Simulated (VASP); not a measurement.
**SiOs: Os into a neighbouring Os vacancy**

Wanted: the minimum-energy path in SiOs for this move: Os into a neighbouring Os vacancy. The start is a cell from a database of measured crystal structures.

Main program and level: VASP 6.6.1; PBEsol; plane waves and PAW (Os, Si).

Most raw output is cut from this account.

**1. The host crystal**

Symmetry: P2_13, No. 198, cubic system. The conventional cell has a = 4.729 Å, b = 4.729 Å, c = 4.729 Å, α = 90.00°, β = 90.00°, γ = 90.00°. Nearest to Os lie 7 Si at 2.46 to 2.64 Å. Nearest to Si lie 7 Os at 2.46 to 2.64 Å. Farther neighbours are not listed.

Coordinates:

```cif
data_structure
_symmetry_space_group_name_H-M 'P 1'
_symmetry_Int_Tables_number 1
_cell_length_a 4.7290
_cell_length_b 4.7290
_cell_length_c 4.7290
_cell_angle_alpha 90.000
_cell_angle_beta 90.000
_cell_angle_gamma 90.000
_cell_volume 105.76
loop_
_atom_site_label
_atom_site_type_symbol
_atom_site_fract_x
_atom_site_fract_y
_atom_site_fract_z
_atom_site_occupancy
Os1 Os 0.86000 0.64000 0.36000 1
Os2 Os 0.64000 0.36000 0.86000 1
Os3 Os 0.36000 0.86000 0.64000 1
Os4 Os 0.14000 0.14000 0.14000 1
Si5 Si 0.16000 0.34000 0.66000 1
Si6 Si 0.34000 0.66000 0.16000 1
Si7 Si 0.66000 0.16000 0.34000 1
Si8 Si 0.84000 0.84000 0.84000 1
```

**2. Relax the host**

The later steps need the crystal at this functional's own lattice; a raised cutoff keeps the stress reliable while the cell changes.

Contents of INCAR:

```
SYSTEM = SiOs
PREC = Accurate
ENCUT = 350
EDIFF = 1E-06
NELM = 120
ISMEAR = 0
SIGMA = 0.1
LREAL = .FALSE.
ALGO = Normal
GGA = PS
NBANDS = 32
LORBIT = 11
LWAVE = .FALSE.
LCHARG = .FALSE.
KPAR = 3
IBRION = 2
NSW = 40
ISIF = 3
EDIFFG = -0.02
POTIM = 0.4
```

Contents of POSCAR:

```
SiOs
1.0
    4.7290000000      0.0000000000      0.0000000000
    0.0000000000      4.7290000000      0.0000000000
    0.0000000000      0.0000000000      4.7290000000
Os Si
4 4
Direct
    0.8600000000      0.6400000000      0.3600000000
    0.6400000000      0.3600000000      0.8600000000
    0.3600000000      0.8600000000      0.6400000000
    0.1400000000      0.1400000000      0.1400000000
    0.1600000000      0.3400000000      0.6600000000
    0.3400000000      0.6600000000      0.1600000000
    0.6600000000      0.1600000000      0.3400000000
    0.8400000000      0.8400000000      0.8400000000
```

Contents of KPOINTS:

```
Automatic mesh
0
Gamma
4 4 4
0 0 0
```

The projector-augmented-wave data sets are Os and Si (PBE family, release 64).

Launch:

```sh
$ mpirun -np 3 vasp_std
```

Run time: 63 s. Hardware: 3 MPI ranks of Intel Xeon 6975P-C (Granite Rapids), shared host; peak memory 0.51 GiB; 3.1 min of CPU time.

The gap is read on the k-mesh alone, so it is an upper bound where the band edges lie off the mesh. The PAW data sets were made with PBE, which is usual practice but a small mismatch for other functionals. The run keeps the 12 symmetry operations of its start, so it cannot find a distortion of lower symmetry.

Relaxation path:

```csv
step,energy less that of the first step (eV),largest force (eV/Å),pressure (GPa),volume (Å³)
1,0.0000,0.6966,-2.07,105.76
2,-0.0441,0.4369,5.11,103.68
3,-0.0454,0.4779,4.05,103.97
4,-0.0853,0.3829,3.46,104.38
5,-0.1555,0.1519,2.25,105.63
6,-0.1606,0.2040,1.94,106.12
7,-0.1660,0.1327,-1.40,107.24
8,-0.1673,0.1536,-0.40,106.89
9,-0.1691,0.0689,-0.13,106.82
10,-0.1695,0.0222,0.06,106.76
11,-0.1695,0.0228,0.07,106.76
12,-0.1696,0.0221,-0.01,106.80
13,-0.1696,0.0211,-0.17,106.88
14,-0.1697,0.0180,-0.14,106.88
```

```csv
"conventional cell, symmetrised",before,after,change
a (Å),4.729,4.746,+0.4 %
b (Å),4.729,4.746,+0.4 %
c (Å),4.729,4.746,+0.4 %
volume (Å³/atom),13.22,13.36,+1.1 %
```

The atoms that moved most (Å, as changes of fractional coordinates times the final cell):

```csv
atom,dx,dy,dz,length
Os1,0.064,-0.064,0.064,0.110
Os2,-0.064,0.064,0.064,0.110
Os3,0.064,0.064,-0.064,0.110
Os4,-0.064,-0.064,-0.064,0.110
Si5,0.015,-0.015,0.015,0.026
Si6,-0.015,0.015,0.015,0.026
Si7,0.015,0.015,-0.015,0.026
Si8,-0.015,-0.015,-0.015,0.026
```

Final coordinates:

```cif
data_structure
_symmetry_space_group_name_H-M 'P 1'
_symmetry_Int_Tables_number 1
_cell_length_a 4.7457
_cell_length_b 4.7457
_cell_length_c 4.7457
_cell_angle_alpha 90.000
_cell_angle_beta 90.000
_cell_angle_gamma 90.000
_cell_volume 106.88
loop_
_atom_site_label
_atom_site_type_symbol
_atom_site_fract_x
_atom_site_fract_y
_atom_site_fract_z
_atom_site_occupancy
Os1 Os 0.87344 0.62656 0.37344 1
Os2 Os 0.62656 0.37344 0.87344 1
Os3 Os 0.37344 0.87344 0.62656 1
Os4 Os 0.12656 0.12656 0.12656 1
Si5 Si 0.16318 0.33682 0.66318 1
Si6 Si 0.33682 0.66318 0.16318 1
Si7 Si 0.66318 0.16318 0.33682 1
Si8 Si 0.83682 0.83682 0.83682 1
```

A gap read on the k-mesh alone can miss the band edges.

This step gave:

| Quantity | Value |
| --- | --- |
| electronic cycles | 84 |
| electrons | 48 |
| free energy (TOTEN) | -75.2199 eV |
| Fermi energy | 10.61 eV |
| labelled metallic, from the levels on this mesh | no |
| gap on the k-mesh | 0.5271 eV |
| least direct gap on the k-mesh | 0.6826 eV |

The run ended after 14 ionic steps, 0.170 eV below its first step, once forces and stress met EDIFFG = -0.02.

**3. Relax the start**

System of this step: Si8Os7. The cell holds 15 atoms: 7 Os and 8 Si. Its edges and angles: a = 6.711 Å, b = 6.711 Å, c = 6.711 Å, α = 60.0°, β = 60.0°, γ = 60.0°. It derives from SiOs. Nearest the centre at fractional (0.187, 0.437, 0.313): Os2 at 1.46 Å, Si14 at 1.91 Å, Si9 at 2.08 Å, Si12 at 2.11 Å, Os4 at 2.51 Å, Si8 at 2.90 Å, Si10 at 3.04 Å, Si11 at 3.28 Å.

A path needs two true minima; the start is relaxed with symmetry off.

Contents of INCAR:

```
SYSTEM = Si8Os7
PREC = Normal
ENCUT = 280
EDIFF = 1E-05
NELM = 120
ISMEAR = 0
SIGMA = 0.05
LREAL = Auto
ALGO = Fast
GGA = PS
NBANDS = 59
LORBIT = 11
LWAVE = .FALSE.
LCHARG = .FALSE.
NCORE = 3
IBRION = 2
NSW = 60
ISIF = 2
EDIFFG = -0.05
POTIM = 0.4
MAXMIX = 40
ISYM = 0
```

Contents of POSCAR:

```
Si8Os7
1.0
    0.0000000000      4.7456742864      4.7456742864
    4.7456742864      0.0000000000      4.7456742864
    4.7456742864      4.7456742864      0.0000000000
Os Si
7 8
Direct
    0.5649804914      0.8098498706      0.0650443269
    0.3157510015      0.5595679633      0.0615022777
    0.8132808701      0.0616933506      0.5626059531
    0.5638732340      0.0649930338      0.3096843274
    0.0634737589      0.5610566350      0.8092774591
    0.0614866741      0.0638430268      0.0652429495
    0.5644039398      0.5621925945      0.5610743786
    0.4238390001      0.2435835528      0.9184348061
    0.9197742165      0.7426690802      0.4090849436
    0.2465675287      0.9175281951      0.4175126907
    0.7371681903      0.4244202947      0.9213251992
    0.9168654995      0.4227490411      0.2490397925
    0.4163732642      0.9211526432      0.7398609967
    0.4141544252      0.4197863588      0.4174932162
    0.9163640477      0.9200419569      0.9164745748
```

Contents of KPOINTS:

```
Automatic mesh
0
Gamma
2 2 2
0 0 0
```

Launch:

```sh
$ mpirun -np 3 vasp_std
```

Run time: 57 s. Hardware: 3 MPI ranks; peak memory 0.39 GiB; 2.8 min of CPU time.

Relaxation path:

```csv
step,energy less that of the first step (eV),largest force (eV/Å)
1,0.0000,2.2634
2,-0.4837,1.0964
3,-0.5213,1.0912
4,-0.6642,0.5519
5,-0.6901,0.3946
6,-0.7080,0.1218
7,-0.7082,0.1356
8,-0.7110,0.0594
9,-0.7115,0.0665
10,-0.7124,0.0362
```

The atoms that moved most (Å):

```csv
atom,dx,dy,dz,length
Si9,-0.071,0.153,-0.118,0.206
Si11,-0.118,-0.056,0.057,0.143
Os2,0.083,-0.065,-0.077,0.131
Os7,0.054,0.075,0.060,0.110
Si14,0.074,-0.027,-0.067,0.104
Os5,-0.059,-0.055,0.055,0.097
Si12,0.000,0.066,0.063,0.092
Si10,0.051,-0.013,0.028,0.060
```

The relaxed structure:

```xyz
15
Lattice="0.0000 4.7457 4.7457 4.7457 0.0000 4.7457 4.7457 4.7457 0.0000" Properties=species:S:1:pos:R:3 pbc="T T T"
Os    4.1151    2.9954    6.4936
Os    3.0307    1.7249    4.0766
Os    2.9609    6.5151    4.1589
Os    1.7832    4.1450    2.9765
Os    6.4444    4.0871    3.0190
Os    0.5980    0.5828    0.5975
Os    5.3850    5.4159    5.4065
Si    5.5002    6.3601    3.1352
Si    5.3953    6.4597    7.7715
Si    6.3870    3.1387    5.5521
Si    6.2685    7.8142    5.5698
Si    3.1884    5.5990    6.4208
Si    7.9222    5.4649    6.3534
Si    4.0475    3.9199    3.8903
Si    8.7226    8.6805    8.7696
```

This step gave:

```yaml
electronic_cycles: 67
electrons: 88
free_energy_toten: -137.0914 eV
energy_at_zero_smearing: -137.0831 eV
fermi_energy: 9.309 eV
labelled_metallic_from_the_levels_on_this_mesh: yes
```

The run ended after 10 ionic steps, 0.712 eV below its first step, once the forces on the free atoms met EDIFFG = -0.05.

**4. Relax the end**

The end state is relaxed in the same way, so that both ends share their errors.

INCAR is that of step 3.

Contents of POSCAR:

```
Si8Os7
1.0
    0.0000000000      4.7456742864      4.7456742864
    4.7456742864      0.0000000000      4.7456742864
    4.7456742864      4.7456742864      0.0000000000
Os Si
7 8
Direct
    0.5620880479      0.8092160344      0.0646241456
    0.0645839117      0.3102060398      0.5657340107
    0.8123659290      0.0589585999      0.5641553000
    0.5610970562      0.0693190619      0.3078238210
    0.0600306028      0.5652087307      0.8081444944
    0.0616722785      0.0607506432      0.0660395837
    0.5650515813      0.5595435860      0.5623517608
    0.4160399725      0.2401912870      0.9239810694
    0.9198276439      0.7420983197      0.4221536145
    0.2485974817      0.9156504842      0.4177525978
    0.7390320929      0.4179028352      0.9226928924
    0.9193361951      0.4207514519      0.2419647727
    0.4120471327      0.9197361647      0.7442597246
    0.4166310499      0.4174908814      0.4230538775
    0.9203382029      0.9184559736      0.9183597564
```

KPOINTS is that of step 3.

Launch:

```sh
$ mpirun -np 3 vasp_std
```

Wall time 51 s (3 MPI ranks); peak memory 0.39 GiB; 2.5 min of CPU time.

Step by step:

```csv
step,energy less that of the first step (eV),largest force (eV/Å)
1,0.0000,1.7465
2,-0.3933,1.0056
3,-0.4523,0.8793
4,-0.5925,0.4009
5,-0.6098,0.4395
6,-0.6255,0.0887
7,-0.6258,0.1116
8,-0.6282,0.0470
```

The atoms that moved most (Å):

```csv
atom,dx,dy,dz,length
Si11,0.109,-0.113,-0.101,0.186
Si14,-0.059,-0.088,0.079,0.132
Si13,-0.077,0.079,-0.064,0.128
Si8,0.077,0.062,0.072,0.122
Os7,0.095,0.058,0.048,0.121
Os1,-0.062,0.045,-0.070,0.103
Os4,-0.059,-0.050,0.035,0.085
Os3,0.044,-0.040,-0.022,0.063
```

Final coordinates:

```xyz
15
Lattice="0.0000 4.7457 4.7457 4.7457 0.0000 4.7457 4.7457 4.7457 0.0000" Properties=species:S:1:pos:R:3 pbc="T T T"
Os    4.0854    3.0193    6.4382
Os    4.1520    2.9768    1.7747
Os    3.0012    6.4927    4.1128
Os    1.7306    4.0733    3.0263
Os    6.5165    4.1571    2.9642
Os    0.5916    0.5991    0.5942
Os    5.4188    5.4084    5.3845
Si    5.6014    6.4210    3.1861
Si    5.4746    6.3525    7.9141
Si    6.3587    3.1313    5.4977
Si    6.4705    7.7733    5.3892
Si    3.1414    5.5499    6.3869
Si    7.8199    5.5666    6.2562
Si    3.9297    3.8969    4.0372
Si    8.6894    8.7654    8.7174
```

Numbers from this step:

| Property | Result |
| --- | --- |
| electronic cycles | 61 |
| free energy (TOTEN) | -137.0905 eV |
| energy at zero smearing | -137.0821 eV |
| Fermi energy | 9.311 eV |

The run ended after 8 ionic steps, 0.628 eV below its first step, once the forces on the free atoms met EDIFFG = -0.05.

**5. Nudged elastic band**

Images on a straight line between the ends relax across the path, while springs keep them spaced along it.

Contents of INCAR:

```
SYSTEM = Si8Os7
PREC = Normal
ENCUT = 280
EDIFF = 1E-05
NELM = 120
ISMEAR = 0
SIGMA = 0.05
LREAL = Auto
ALGO = Fast
GGA = PS
NBANDS = 59
LWAVE = .FALSE.
LCHARG = .FALSE.
IMAGES = 3
SPRING = -5
IBRION = 3
POTIM = 0.15
NSW = 60
EDIFFG = -0.05
ISYM = 0
ISIF = 0
SMASS = 1
```

Contents of POSCAR:

```
Si8Os7
1.0
    0.0000000000      4.7456742864      4.7456742864
    4.7456742864      0.0000000000      4.7456742864
    4.7456742864      4.7456742864      0.0000000000
Os Si
7 8
Direct
    0.5661825087      0.8021270324      0.0649992673
    0.2919413552      0.5670796970      0.0715347545
    0.8126408857      0.0637053110      0.5602006884
    0.5624435256      0.0647605465      0.3109864176
    0.0697180115      0.5664491919      0.7914980476
    0.0613571862      0.0645542566      0.0614556949
    0.5728800827      0.5663708546      0.5683417942
    0.4209290808      0.2397247999      0.9192637955
    0.9309390197      0.7066526958      0.4302292988
    0.2427289144      0.9272069324      0.4186468432
    0.7496812790      0.4239767151      0.8969206193
    0.9304692789      0.4225162087      0.2493385556
    0.4104862412      0.9282840149      0.7410659525
    0.3964299375      0.4233253052      0.4295573047
    0.9195288349      0.9283940355      0.9096188582
```

KPOINTS is that of step 4.

Contents of 00/POSCAR:

```
Si8Os7
1.0
    0.0000000000      4.7456742864      4.7456742864
    4.7456742864      0.0000000000      4.7456742864
    4.7456742864      4.7456742864      0.0000000000
Os Si
7 8
Direct
    0.5661825087      0.8021270324      0.0649992673
    0.2919413552      0.5670796970      0.0715347545
    0.8126408857      0.0637053110      0.5602006884
    0.5624435256      0.0647605465      0.3109864176
    0.0697180115      0.5664491919      0.7914980476
    0.0613571862      0.0645542566      0.0614556949
    0.5728800827      0.5663708546      0.5683417942
    0.4209290808      0.2397247999      0.9192637955
    0.9309390197      0.7066526958      0.4302292988
    0.2427289144      0.9272069324      0.4186468432
    0.7496812790      0.4239767151      0.8969206193
    0.9304692789      0.4225162087      0.2493385556
    0.4104862412      0.9282840149      0.7410659525
    0.3964299375      0.4233253052      0.4295573047
    0.9195288349      0.9283940355      0.9096188582
```

Contents of 01/POSCAR:

```
Si8Os7
1.0
    0.0000000000      4.7456742864      4.7456742864
    4.7456742864      0.0000000000      4.7456742864
    4.7456742864      4.7456742864      0.0000000000
Os Si
7 8
Direct
    0.5661371530      0.7992578531      0.0663058858
    0.2347478711      0.5030068938      0.1946776761
    0.8097752201      0.0641452716      0.5618874998
    0.5632504594      0.0665759239      0.3064013078
    0.0682179742      0.5650608513      0.7966860529
    0.0618661850      0.0638687545      0.0618021266
    0.5712152453      0.5668771398      0.5696157027
    0.4212068079      0.2421235292      0.9221947959
    0.9297831476      0.7153219002      0.4257400558
    0.2418466365      0.9252225131      0.4191402519
    0.7385258880      0.4256205982      0.9059175307
    0.9295221925      0.4216758561      0.2477024132
    0.4132972765      0.9203521424      0.7436107890
    0.4027958626      0.4246978566      0.4219789189
    0.9212639818      0.9239086380      0.9123552676
```

Contents of 02/POSCAR:

```
Si8Os7
1.0
    0.0000000000      4.7456742864      4.7456742864
    4.7456742864      0.0000000000      4.7456742864
    4.7456742864      4.7456742864      0.0000000000
Os Si
7 8
Direct
    0.5660917972      0.7963886738      0.0676125043
    0.1775543869      0.4389340906      0.3178205977
    0.8069095545      0.0645852322      0.5635743111
    0.5640573933      0.0683913013      0.3018161981
    0.0667179368      0.5636725106      0.8018740582
    0.0623751838      0.0631832524      0.0621485582
    0.5695504079      0.5673834249      0.5708896112
    0.4214845350      0.2445222585      0.9251257962
    0.9286272754      0.7239911045      0.4212508127
    0.2409643586      0.9232380938      0.4196336606
    0.7273704969      0.4272644812      0.9149144421
    0.9285751060      0.4208355035      0.2460662708
    0.4161083118      0.9124202699      0.7461556256
    0.4091617876      0.4260704079      0.4144005332
    0.9229991288      0.9194232405      0.9150916770
```

Contents of 03/POSCAR:

```
Si8Os7
1.0
    0.0000000000      4.7456742864      4.7456742864
    4.7456742864      0.0000000000      4.7456742864
    4.7456742864      4.7456742864      0.0000000000
Os Si
7 8
Direct
    0.5660464414      0.7935194944      0.0689191228
    0.1203609028      0.3748612873      0.4409635193
    0.8040438889      0.0650251927      0.5652611224
    0.5648643272      0.0702066786      0.2972310883
    0.0652178994      0.5622841700      0.8070620634
    0.0628841825      0.0624977504      0.0624949898
    0.5678855705      0.5678897100      0.5721635198
    0.4217622620      0.2469209878      0.9280567966
    0.9274714033      0.7326603088      0.4167615696
    0.2400820806      0.9212536744      0.4201270693
    0.7162151058      0.4289083643      0.9239113535
    0.9276280196      0.4199951509      0.2444301285
    0.4189193471      0.9044883974      0.7487004622
    0.4155277127      0.4274429592      0.4068221474
    0.9247342757      0.9149378430      0.9178280863
```

Contents of 04/POSCAR:

```
Si8Os7
1.0
    0.0000000000      4.7456742864      4.7456742864
    4.7456742864      0.0000000000      4.7456742864
    4.7456742864      4.7456742864      0.0000000000
Os Si
7 8
Direct
    0.5660010857      0.7906503151      0.0702257413
    0.0631674187      0.3107884841      0.5641064409
    0.8011782233      0.0654651533      0.5669479338
    0.5656712610      0.0720220560      0.2926459785
    0.0637178621      0.5608958294      0.8122500687
    0.0633931813      0.0618122483      0.0628414215
    0.5662207331      0.5683959952      0.5734374283
    0.4220399891      0.2493197171      0.9309877970
    0.9263155312      0.7413295132      0.4122723266
    0.2391998027      0.9192692551      0.4206204780
    0.7050597148      0.4305522474      0.9329082649
    0.9266809332      0.4191547983      0.2427939861
    0.4217303824      0.8965565249      0.7512452987
    0.4218936378      0.4288155106      0.3992437616
    0.9264694226      0.9104524455      0.9205644957
```

Launch:

```sh
$ mpirun -np 3 vasp_std
```

Elapsed: 14 min, on 3 MPI ranks; peak memory 0.48 GiB.

The band used up its steps before its forces met the threshold, so no barrier is taken from it.

**6. What came out**

| Property | Result |
| --- | --- |
| result | none |

**Reading.** The session ends without its result: «nudged elastic band» used up its steps.

[Lines on the potential files, build, host, timing and source positions are cut from VASP's logs without a mark.]

[Logs are printed without paths, hosts, clocks, repeated set-up lines and the standing remarks that a program may print on its own settings, such as how far it seeks lower states.]

[Hosts, paths, dates, database ids (printed as entryN), source tags and the programs' standing remarks are cut or masked in the printed files.]

[Runs that stopped without an error message from VASP are left out.]
